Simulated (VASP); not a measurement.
# MnAs: what a Hubbard U does to the moments, part 2 of 2

How do the moments of MnAs change with U? The starting structure is a measured crystal structure from the Crystallography Open Database. The reference starts from ferromagnetic moments.

VASP 6.6.1.

Results so far: PBEsol 3.17 μB on Mn; PBEsol+U (Mn d 2 eV) 3.72 μB on Mn.

The database entry behind the starting cell differs from later determinations by our own check (0.1 to 0.3 % short, probably kX units), so it need not match the best structure at ambient conditions.

## 4. Run with PBEsol+U (Mn d 4 eV) (continued)

Level of this step: PBEsol, DFT+U (Mn d 4 eV), spin-polarised from a ferromagnetic start; plane waves and PAW (As, Mn_pv) (VASP).

Parts of OUTCAR (step 4):

```text
  Total        2.8784047      2.8784047      4.1517739      0.0000000      0.0000000      0.0000000
  in kB       67.9822301     67.9822301     98.0566930      0.0000000      0.0000000      0.0000000
  external PRESSURE =      78.0070510 kB  Pullay stress =       0.0000000 kB

 POSITION                                       TOTAL-FORCE (eV/Angst)
 -----------------------------------------------------------------------------------
      1.85500      1.07098      4.26825        -0.000000     -0.000000      0.000000
     -0.00000      2.14197      1.42275         0.000000      0.000000      0.000000
      0.00000      0.00000      2.84550        -0.000000      0.000000      0.000000
      0.00000      0.00000      0.00000        -0.000000      0.000000      0.000000
 -----------------------------------------------------------------------------------
    total drift:                               -0.000000      0.000000     -0.000000

  FREE ENERGIE OF THE ION-ELECTRON SYSTEM (eV)
  ---------------------------------------------------
  free  energy   TOTEN  =       -25.7281930704 eV

  energy  without entropy=      -25.7276240077  energy(sigma->0) =      -25.72790854

 magnetization (x)
# of ion       s       p       d       tot
------------------------------------------
    1        0.018  -0.230   0.010  -0.201
    2        0.018  -0.230   0.010  -0.201
    3        0.042   0.034   4.035   4.111
    4        0.042   0.034   4.035   4.111
--------------------------------------------------
tot          0.121  -0.393   8.091   7.820

[... 2 parts as in an earlier step ...]

[... 1 further part left out ...]
[key lines of the parts left out:]
E-fermi :   6.9357
```

PBEsol+U (Mn d 4 eV): the moments inside the Mn spheres have a mean size of 4.11 μB, and the cell carries 7.91 μB, with no gap.

## 5. Run with PBEsol+U (Mn d 6 eV)

Against step 2 the input has LDAU = .TRUE., LDAUTYPE = 2, LDAUL = -1 2, LDAUU = 0 6, LDAUJ = 0 0, LDAUPRINT = 1 and LASPH = .TRUE..

Contents of INCAR:

```
SYSTEM = MnAs
PREC = Accurate
ENCUT = 400
EDIFF = 1E-06
NELM = 150
ISMEAR = 0
SIGMA = 0.03
LREAL = .FALSE.
ALGO = Normal
GGA = PS
ISPIN = 2
MAGMOM = 0 0 4 4
LDAU = .TRUE.
LDAUTYPE = 2
LDAUL = -1 2
LDAUU = 0 6
LDAUJ = 0 0
LDAUPRINT = 1
LASPH = .TRUE.
LMAXMIX = 4
LORBIT = 11
LWAVE = .FALSE.
LCHARG = .FALSE.
KPAR = 4
```

Contents of POSCAR:

```
MnAs
1.0
    3.7100000000      0.0000000000      0.0000000000
   -1.8550000000      3.2129542480      0.0000000000
    0.0000000000      0.0000000000      5.6910000000
As Mn
2 2
Direct
    0.6666666667      0.3333333333      0.7500000000
    0.3333333333      0.6666666667      0.2500000000
    0.0000000000      0.0000000000      0.5000000000
    0.0000000000      0.0000000000      0.0000000000
```

Contents of KPOINTS:

```
Automatic mesh
0
Gamma
6 6 4
0 0 0
```

PAW data sets: As and Mn_pv (PBE family, release 64).

Launch:

```bash
$ mpirun -np 4 vasp_std
```

What it wrote:

```text
[... set-up lines as in an earlier step ...]
 entering main loop
       N       E                     dE             d eps       ncg     rms          rms(c)
DAV:   1     0.302837849604E+03    0.30284E+03   -0.17800E+04  2448   0.125E+03
DAV:   2    -0.513261773933E+01   -0.30797E+03   -0.29555E+03  2254   0.369E+02
DAV:   3    -0.225733531358E+02   -0.17441E+02   -0.16950E+02  2518   0.941E+01
DAV:   4    -0.229544386855E+02   -0.38109E+00   -0.37963E+00  2430   0.130E+01
[...]
DAV:  14    -0.242014756357E+02   -0.33909E-05   -0.78678E-06  2384   0.277E-02    0.116E-02
DAV:  15    -0.242014740819E+02    0.15538E-05   -0.34710E-06  2124   0.123E-02    0.544E-03
DAV:  16    -0.242014743155E+02   -0.23359E-06   -0.64659E-07  1176   0.636E-03
   1 F= -.24201474E+02 E0= -.24201345E+02  d E =-.258414E-03  mag=     8.1131
```

Wall time 13 s (4 MPI ranks of Intel Xeon 6975P-C (Granite Rapids), shared host); peak memory 0.76 GiB.

Parts of OUTCAR (step 5):

```text
  Total        4.6482338      4.6482338      6.2834425      0.0000000      0.0000000      0.0000000
  in kB      109.7820951    109.7820951    148.4024917      0.0000000      0.0000000      0.0000000
  external PRESSURE =     122.6555607 kB  Pullay stress =       0.0000000 kB

 POSITION                                       TOTAL-FORCE (eV/Angst)
 -----------------------------------------------------------------------------------
      1.85500      1.07098      4.26825         0.000000     -0.000000      0.000000
     -0.00000      2.14197      1.42275         0.000000      0.000000      0.000000
      0.00000      0.00000      2.84550        -0.000000     -0.000000      0.000000
      0.00000      0.00000      0.00000        -0.000000     -0.000000      0.000000
 -----------------------------------------------------------------------------------
    total drift:                               -0.000000      0.000000     -0.000000

  FREE ENERGIE OF THE ION-ELECTRON SYSTEM (eV)
  ---------------------------------------------------
  free  energy   TOTEN  =       -24.2014743155 eV

  energy  without entropy=      -24.2012159015  energy(sigma->0) =      -24.20134511

 magnetization (x)
# of ion       s       p       d       tot
------------------------------------------
    1        0.013  -0.276   0.010  -0.253
    2        0.013  -0.276   0.010  -0.253
    3        0.045   0.033   4.224   4.301
    4        0.045   0.033   4.224   4.301
--------------------------------------------------
tot          0.115  -0.486   8.468   8.097

[... 2 parts as in an earlier step ...]

[... 1 further part left out ...]
[key lines of the parts left out:]
E-fermi :   6.9075
```

PBEsol+U (Mn d 6 eV): the moments inside the Mn spheres have a mean size of 4.30 μB, and the cell carries 8.11 μB, with no gap.

## 6. Comparison

```csv
run,mean size of the moment on Mn (μB),cell (μB),gap on the mesh (eV),core minutes
PBEsol,3.17,6.24,none,0.693
PBEsol+U (Mn d 2 eV),3.72,7.19,none,0.827
PBEsol+U (Mn d 4 eV),4.11,7.91,none,0.933
PBEsol+U (Mn d 6 eV),4.3,8.11,none,0.84
```

Core minutes are wall time times ranks of the run shown, on a shared host.

## 7. Summary of results

| Item | Value |
| --- | --- |
| mean size of the moment on Mn, PBEsol | 3.17 μB |
| mean size of the moment on Mn, PBEsol+U (Mn d 2 eV) | 3.72 μB |
| mean size of the moment on Mn, PBEsol+U (Mn d 4 eV) | 4.11 μB |
| mean size of the moment on Mn, PBEsol+U (Mn d 6 eV) | 4.30 μB |

What this shows: In order of rising U the Mn moment is 3.17, 3.72, 4.11, 4.30 μB, and no run opens a gap in this ferromagnetic order. DFT+U can end in one of several states, and no search among them was made. LASPH is on in some of these runs and off in others, which adds a little to the differences. Orbital moments aren't included. Moments are counted inside the PAW spheres, so the part between the atoms is missing from them. The magnetic order was set by hand and not searched for; longer or canted orders weren't tried. Further runs on this material are not shown.

[Lines on the potential files, build, host, timing and source positions are cut from VASP's logs without a mark.]

[Logs are printed without paths, hosts, clocks, repeated set-up lines and the standing remarks that a program may print on its own settings, such as how far it seeks lower states.]

[Hosts, paths, dates, database ids (printed as entryN), source tags and the programs' standing remarks are cut or masked in the printed files.]
